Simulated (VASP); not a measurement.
# YS (I4/mmm) in VASP: further runs

Runs on YS. Level: r2SCAN. Tasks: single point.

All numbers are computed with VASP 6.6.1; they aren't measurements. Logs are shortened: lines on timing, memory, paths and dates and some standing lists are left out, and cuts for length are marked.

## (1) The cell of the first run

The structure is tetragonal, space group I4/mmm (No. 139). The conventional cell has a = 3.989 Å, b = 3.989 Å, c = 5.191 Å, α = 90.00°, β = 90.00°, γ = 90.00°. Y (site symmetry 4/mmm) has 6 S at 2.60 to 2.82 Å within 3.4 Å. Within 3.4 Å of S (site symmetry 4/mmm) lie 6 Y at 2.60 to 2.82 Å.

## (2) Single point, r2SCAN

Input file POSCAR:

```
YS
1.0
    0.0000000000      2.8209762708      2.5952981691
    2.8209762708      0.0000000000      2.5952981691
    2.8209762708      2.8209762708      0.0000000000
Y S
1 1
Direct
    0.5000000000      0.5000000000      0.5000000000
    0.0000000000      0.0000000000      0.0000000000
```

Input file INCAR.step1:

```
PREC = Accurate ; ENCUT = 520
ISMEAR = 0 ; SIGMA = 0.15
LREAL = False ; LASPH = True
NELM = 80 ; NBANDS = 16
GGA = PE ; ALGO = Normal
EDIFF = 1E-4 ; LWAVE = True
LCHARG = False
```

Input file INCAR.step2:

```
PREC = Accurate ; ENCUT = 520
EDIFF = 1E-7 ; ISMEAR = 0
SIGMA = 0.15 ; LREAL = False
LASPH = True ; NELM = 80
ALGO = Normal ; ISIF = 2
LWAVE = False ; LCHARG = False
METAGGA = R2SCAN ; LMIXTAU = True
NBANDS = 16 ; ISTART = 1
```

Input file KPOINTS:

```
regular mesh
0
Gamma
  16 16 16
```

Potentials or basis: VASP PAW PBE potentials, release 64 (Y_sv, S).

Started as:

```
> cat potpaw_PBE.64/Y_sv/POTCAR potpaw_PBE.64/S/POTCAR > POTCAR
> cp INCAR.step1 INCAR
> mpirun -np 1 vasp_std > vasp.out
> cp INCAR.step2 INCAR
> mpirun -np 1 vasp_std > vasp.out
```

OUTCAR:

```text
PREC = Accurate
   ENCUT = 520
   EDIFF = 1E-7
   ISMEAR = 0
   LREAL = False
   LASPH = True
   NELM = 80
   ISIF = 2
   METAGGA = R2SCAN
   ISTART = 1

 ion  position               nearest neighbor table
   1  0.500  0.500  0.500-   2 2.60   2 2.60   2 2.82   2 2.82   2 2.82   2 2.82
   2  0.000  0.000  0.000-   1 2.60   1 2.60   1 2.82   1 2.82   1 2.82   1 2.82

  LATTYP: Found a body centered tetragonal cell.
 ALAT       =     3.9894629013
 C/A-ratio  =     1.3010764774

  Lattice vectors:

 A1 = (   0.0000000000,  -2.8209762708,  -2.5952981691)
 A2 = (   0.0000000000,   2.8209762708,  -2.5952981691)
 A3 = (   2.8209762708,   0.0000000000,   2.5952981691)

Analysis of symmetry for initial positions (statically):
=====================================================================
 Subroutine PRICEL returns:
 Original cell was already a primitive cell.

 Routine SETGRP: Setting up the symmetry group for a
 body centered tetragonal supercell.

 Subroutine GETGRP returns: Found 16 space group operations
 (whereof 16 operations were pure point group operations)
 out of a pool of 16 trial point group operations.

The static configuration has the point symmetry D_4h.

Analysis of symmetry for dynamics (positions and initial velocities):
=====================================================================
 Subroutine PRICEL returns:
 Original cell was already a primitive cell.

 Routine SETGRP: Setting up the symmetry group for a
 body centered tetragonal supercell.

 Subroutine GETGRP returns: Found 16 space group operations
 (whereof 16 operations were pure point group operations)
 out of a pool of 16 trial point group operations.

The dynamic configuration has the point symmetry D_4h.

 Subroutine INISYM returns: Found 16 space group operations
 (whereof 16 operations are pure point group operations),
 and found     1 'primitive' translations

----------------------------------------------------------------------------------------

                                     Primitive cell

  volume of cell :      41.3063

  direct lattice vectors                    reciprocal lattice vectors
     0.000000000  2.820976271  2.595298169    -0.177243604  0.177243604  0.192656091
     2.820976271  0.000000000  2.595298169     0.177243604 -0.177243604  0.192656091
     2.820976271  2.820976271  0.000000000     0.177243604  0.177243604 -0.192656091

  length of vectors
     3.833207496  3.833207496  3.989462901     0.316143890  0.316143890  0.316143890

[... 80 lines left out ...]
   EDIFF  = 0.1E-06   stopping-criterion for ELM
   LREAL  =      F    real-space projection
   EDIFFG = 0.1E-05   stopping-criterion for IOM
   NSW    =      0    number of steps for IOM
   IBRION =     -1    ionic relax: 0-MD 1-quasi-New 2-CG
   NFREE  =      0    steps in history (QN), initial steepest desc. (CG)
   ISIF   =      2    stress and relaxation
   ISYM   =      2    0-nonsym 1-usesym 2-fastsym
   POTIM  = 0.5000    time-step for ionic-motion
   TEBEG  =    0.0;   TEEND  =   0.0 temperature during run
   PSTRESS=    0.0 pullay stress
   NELECT =      17.0000    total number of electrons
   NUPDOWN=      -1.0000    fix difference up-down
   EMIN   =  10.00;   EMAX   =-10.00  energy-range for DOS
   EFERMI =   0.00;   METHOD = LEGACY
   ISMEAR =     0;   SIGMA  =   0.15  broadening in eV -4-tet -1-fermi 0-gaus
   EFERMI_NEDOS =   21; number of points for ismear=-14 and -15
   IALGO  =     38    algorithm
   IMIX   =      4    mixing-type and parameters
     AMIX     =   0.40;   BMIX     =  1.00
     AMIX_MAG =   1.60;   BMIX_MAG =  1.00
  volume/ion in A,a.u.               =      20.65       139.37
  Fermi-wavevector in a.u.,A,eV,Ry     =   1.217734  2.301184 20.175754  1.482876
  Thomas-Fermi vector in A             =   2.353044
   LORBIT       =      0    0 simple, 1 ext, 2 COOP (PROOUT), +10 PAW based schemes
   METAGGA = R2SCAN    functional components
   LHFCALC =     F    Hartree Fock is set to
   AEXX    =    0.0000 exact exchange contribution
   IVDW    =     0    specifies the selected vdW correction
   LEPSILON=     F    determine dielectric tensor
   LRPA    =     F    only Hartree local field effects (RPA)
 non-spin polarized calculation
 Gauss-broadening in eV      SIGMA  =   0.15
  energy-cutoff  :      520.00
  volume of cell :       41.31
 maximum number of plane-waves:      1133
 NGX is ok and might be reduce to    30
   NGX = 15   NGY = 15   NGZ = 15

 number of electron      17.0000001 magnetization

 Free energy of the ion-electron system (eV)
  ---------------------------------------------------
  ext. energy  EPLUGINS =         0.00000000
  ---------------------------------------------------
  free energy    TOTEN  =       -32.68037497 eV

  energy without entropy =      -32.67124781  energy(sigma->0) =      -32.67581139

 E-fermi :   7.1450     XC(G=0): -11.0523

 val. band max:        7.1400008713   @ k =  -0.1250   0.1250   0.0000
 cond. band min:       7.1597945649   @ k =   0.3750   0.1250   0.0000
 fundamental gap:      0.0197936937
 Fermi energy:         7.1449507523

 k-point     1 :       0.0000    0.0000    0.0000
  band No.  band energies     occupation
      1     -37.9462      2.00000
      2     -17.2606      2.00000
      3     -17.2281      2.00000
      4     -17.2281      2.00000
      5      -8.9884      2.00000
      6       3.1097      2.00000
[... 433 lines left out ...]
      3     -17.2635      2.00000
      4     -17.2309      2.00000
      5      -8.8899      2.00000
      6       2.5657      2.00000
[... 8 lines left out ...]
     15      14.8062      0.00000
     16      18.0747      0.00000

 [... further k-points ...]

------------------------ aborting loop because EDIFF is reached ----------------------------------------

  FORCE on cell =-STRESS in cart. coord.  units (eV):
  Direction    XX          YY          ZZ          XY          YZ          ZX
  --------------------------------------------------------------------------------------
  -------------------------------------------------------------------------------------
  Total       -0.9063742     -0.9063742      4.9950194      0.0000000      0.0000000      0.0000000
  in kB      -35.1562048    -35.1562048    193.7455075      0.0000000      0.0000000      0.0000000
  external PRESSURE =      41.1443659 kB  Pullay stress =       0.0000000 kB

 VOLUME and BASIS-vectors are now :
 -----------------------------------------------------------------------------
  energy-cutoff  :      520.00
  volume of cell :       41.31
      direct lattice vectors                 reciprocal lattice vectors
     0.000000000  2.820976271  2.595298169    -0.177243604  0.177243604  0.192656091
     2.820976271  0.000000000  2.595298169     0.177243604 -0.177243604  0.192656091
     2.820976271  2.820976271  0.000000000     0.177243604  0.177243604 -0.192656091

 POSITION                                       TOTAL-FORCE (eV/Angst)
 -----------------------------------------------------------------------------------
      2.82098      2.82098      2.59530         0.000000      0.000000      0.000000
      0.00000      0.00000      0.00000         0.000000      0.000000     -0.000000
 -----------------------------------------------------------------------------------
    total drift:                                0.000000     -0.000000      0.000000

  FREE ENERGIE OF THE ION-ELECTRON SYSTEM (eV)
  ---------------------------------------------------
  free  energy   TOTEN  =       -32.6803749713 eV

  energy  without entropy=      -32.6712478061  energy(sigma->0) =      -32.67581139
```

OSZICAR.step1:

```text
N       E                     dE             d eps       ncg     rms          rms(c)
DAV:   1     0.601363977760E+02    0.60136E+02   -0.78494E+03 11208   0.958E+02
DAV:   2    -0.112189821699E+02   -0.71355E+02   -0.67386E+02 15168   0.215E+02
DAV:   3    -0.151734685906E+02   -0.39545E+01   -0.39269E+01 17832   0.378E+01
DAV:   4    -0.152649176107E+02   -0.91449E-01   -0.91420E-01 13192   0.545E+00
DAV:   5    -0.152668203307E+02   -0.19027E-02   -0.19026E-02 16224   0.632E-01    0.277E+01
DAV:   6    -0.145083787964E+02    0.75844E+00   -0.10470E+00 13448   0.643E+00    0.202E+01
DAV:   7    -0.144609757797E+02    0.47403E-01   -0.44513E-01 16440   0.422E+00    0.652E+00
DAV:   8    -0.144490720990E+02    0.11904E-01   -0.92951E-02 13216   0.189E+00    0.546E-01
DAV:   9    -0.144481899125E+02    0.88219E-03   -0.65259E-03 12736   0.532E-01    0.189E-01
DAV:  10    -0.144481011866E+02    0.88726E-04   -0.37310E-04 13664   0.163E-01
   1 F= -.14448101E+02 E0= -.14443312E+02  d E =-.957821E-02
```

Wall time 37 min (1 thread of Intel Xeon 8259CL, shared host); peak memory 0.39 GiB.

Results:

| Quantity | Value |
| --- | --- |
| Free energy | -32.6804 eV |
| Pressure | 4.1 GPa |
| Band gap on the k mesh | zero (an odd number of electrons rules out a gap without spin polarisation) |

Caveat: the stress differs along the axes, from -4 to 19 GPa; the PAW data sets were made with another functional, which shifts forces and pressure a little; an odd number of electrons without spin polarisation forces a metal; a magnetic or distorted state may lie lower.

## (3) Single point, r2SCAN

Input file POSCAR:

```
YS
1.0
    0.0000000000      2.6578541608      2.9236395769
    2.6578541608      0.0000000000      2.9236395769
    2.6578541608      2.6578541608      0.0000000000
Y S
1 1
Direct
    0.5000000000      0.5000000000      0.5000000000
    0.0000000000      0.0000000000      0.0000000000
```

Input file INCAR.step1:

```
ALGO     = Normal         # electronic algorithm
EDIFF    = 1E-4           # SCF threshold, eV
ENCUT    = 520            # plane-wave cutoff, eV
GGA      = PE             # functional
ISMEAR   = 0              # smearing method
LASPH    = True           # aspherical terms in the spheres
LCHARG   = False          # write CHGCAR
LREAL    = False          # projectors in reciprocal space
LWAVE    = True           # write WAVECAR
NBANDS   = 16             # bands
NELM     = 60             # most SCF steps
PREC     = Accurate       # precision mode
SIGMA    = 0.15           # smearing width, eV
```

Input file INCAR.step2:

```
ALGO     = Normal         # electronic algorithm
EDIFF    = 1E-6           # SCF threshold, eV
ENCUT    = 520            # plane-wave cutoff, eV
ISIF     = 2              # what is computed and relaxed
ISMEAR   = 0              # smearing method
ISTART   = 1            
LASPH    = True           # aspherical terms in the spheres
LCHARG   = True           # write CHGCAR
LELF     = True           # ELF
LMIXTAU  = True         
LREAL    = False          # projectors in reciprocal space
LVHAR    = True         
LWAVE    = False          # write WAVECAR
METAGGA  = R2SCAN         # meta-GGA
NBANDS   = 16             # bands
NELM     = 60             # most SCF steps
PREC     = Accurate       # precision mode
SIGMA    = 0.15           # smearing width, eV
```

Input file KPOINTS:

```
k-points
0
Gamma
  16 16 16
```

Potentials or basis: VASP PAW PBE potentials, release 64 (Y_sv, S).

Started as:

```
> cat potpaw_PBE.64/Y_sv/POTCAR potpaw_PBE.64/S/POTCAR > POTCAR
> cp INCAR.step1 INCAR
> mpirun -np 1 vasp_std > vasp.out
> cp INCAR.step2 INCAR
> mpirun -np 1 vasp_std > vasp.out
```

Run time: 27 min. Hardware: 1 thread of Intel Xeon 8259CL, shared host; peak memory 0.38 GiB.

Results (log left out):

```yaml
Free_energy: -32.6682 eV
Pressure: 4.5 GPa
Band_gap_on_the_k_mesh: zero (an odd number of electrons rules out a gap without spin polarisation)
```

Stress tensor (GPa, compression positive):
```
10.93  0.00  0.00
 0.00 10.93  0.00
 0.00  0.00 -8.47
```

Levels at points of the mesh, in eV from the Fermi level:
| k point | band 5 | band 6 | band 7 | band 8 | band 9 | band 10 | band 11 | band 12 | band 13 | band 14 |
| --- | --- | --- | --- | --- | --- | --- | --- | --- | --- | --- |
| (0.00, 0.00, 0.00) | -16.14 | -4.11 | -3.86 | -3.86 | -0.83 | -0.10 | 0.13 | 0.13 | 0.87 | 2.32 |
| (0.50, 0.00, 0.00) | -14.74 | -7.66 | -5.86 | -5.83 | 2.04 | 2.79 | 2.85 | 3.16 | 5.49 | 5.66 |
| (0.50, 0.50, 0.00) | -15.59 | -6.42 | -4.42 | -4.42 | -2.45 | 1.71 | 3.80 | 3.86 | 3.86 | 4.13 |
| (0.50, 0.00, 0.50) | -15.50 | -5.89 | -4.81 | -4.72 | -2.40 | 1.90 | 3.30 | 3.68 | 4.29 | 4.50 |

Caveat: the stress differs along the axes, from -8 to 11 GPa; the PAW data sets were made with another functional, which shifts forces and pressure a little; an odd number of electrons without spin polarisation forces a metal; a magnetic or distorted state may lie lower.

## (4) Single point, r2SCAN

Input file POSCAR:

```
YS
1.0
    0.0000000000      3.1673125620      2.0587531653
    3.1673125620      0.0000000000      2.0587531653
    3.1673125620      3.1673125620      0.0000000000
Y S
1 1
Direct
    0.5000000000      0.5000000000      0.5000000000
    0.0000000000      0.0000000000      0.0000000000
```

Input file INCAR.step1:

```
ALGO = Normal
EDIFF = 1E-4
ENCUT = 520
GGA = PE
ISMEAR = 0
LASPH = T
LCHARG = F
LREAL = F
LWAVE = T
NBANDS = 16
NELM = 60
PREC = Accurate
SIGMA = 0.15
```

Input file INCAR.step2:

```
ALGO = Normal
EDIFF = 1E-6
ENCUT = 520
ISIF = 2
ISMEAR = 0
ISTART = 1
LASPH = T
LCHARG = F
LMIXTAU = T
LREAL = F
LWAVE = F
METAGGA = R2SCAN
NBANDS = 16
NELM = 60
PREC = Accurate
SIGMA = 0.15
```

KPOINTS is that of step 3.

Started as:

```
> cat potpaw_PBE.64/Y_sv/POTCAR potpaw_PBE.64/S/POTCAR > POTCAR
> cp INCAR.step1 INCAR
> mpirun -np 1 vasp_std > vasp.out
> cp INCAR.step2 INCAR
> mpirun -np 1 vasp_std > vasp.out
```

Run time: 27 min. Hardware: 1 thread of Intel Xeon 8259CL, shared host; peak memory 0.39 GiB.

The run converged. Its results:

```
Free energy            : -26.2319 eV
Pressure               : 62.3 GPa
Band gap on the k mesh : zero (an odd number of electrons rules out a gap without spin polarisation)
```

Stress tensor (GPa, compression positive):
```
-10.31   0.00   0.00
  0.00 -10.31   0.00
  0.00   0.00 207.38
```

Levels at points of the mesh, in eV from the Fermi level:
```
           k point  band 4  band 5  band 6  band 7  band 8  band 9  band 10  band 11  band 12  band 13
(0.00, 0.00, 0.00)  -23.50  -16.25   -4.21   -4.21   -2.63   -0.85    -0.85    -0.30     0.21     3.35
(0.50, 0.00, 0.00)  -23.61  -12.50   -7.50   -6.70   -6.53    2.15     2.26     3.97     4.44     4.91
(0.50, 0.50, 0.00)  -23.80  -15.86   -5.28   -5.28   -2.30   -0.99     1.92     1.92     4.34     5.64
(0.50, 0.00, 0.50)  -23.48  -15.96   -6.24   -4.30   -1.73   -0.41    -0.23     2.34     2.85     5.30
```

Caveat: the stress differs along the axes, from -10 to 207 GPa; the PAW data sets were made with another functional, which shifts forces and pressure a little; an odd number of electrons without spin polarisation forces a metal; a magnetic or distorted state may lie lower.

## (5) The runs side by side

| cell | gap on the mesh (eV) | pressure (GPa) |
| --- | --- | --- |
| a = 3.833, b = 3.833, c = 3.989 Å, angles 58.6, 58.6, 62.7°, 2 atoms | none | 4.1 |
| a = 3.951, b = 3.951, c = 3.759 Å, angles 61.6, 61.6, 56.8°, 2 atoms | none | 4.5 |
| a = 3.778, b = 3.778, c = 4.479 Å, angles 53.6, 53.6, 72.7°, 2 atoms | none | 62.3 |

Alike in all rows: task single point; level r2SCAN; potentials or basis VASP PAW PBE potentials, release 64 (Y_sv, S); no spin polarisation; k mesh 16 × 16 × 16; cutoff (eV) 520; smearing gaussian 0.15 eV.

Caveats: the PAW data sets were made with another functional, which shifts forces and pressure a little; an odd number of electrons without spin polarisation forces a metal; a magnetic or distorted state may lie lower; the stress differs along the axes, from -4 to 19 GPa (at least some runs); the stress differs along the axes, from -8 to 11 GPa (at least some runs); the stress differs along the axes, from -10 to 207 GPa (at least some runs).

Absolute energies hang on the potentials; compare differences alone.
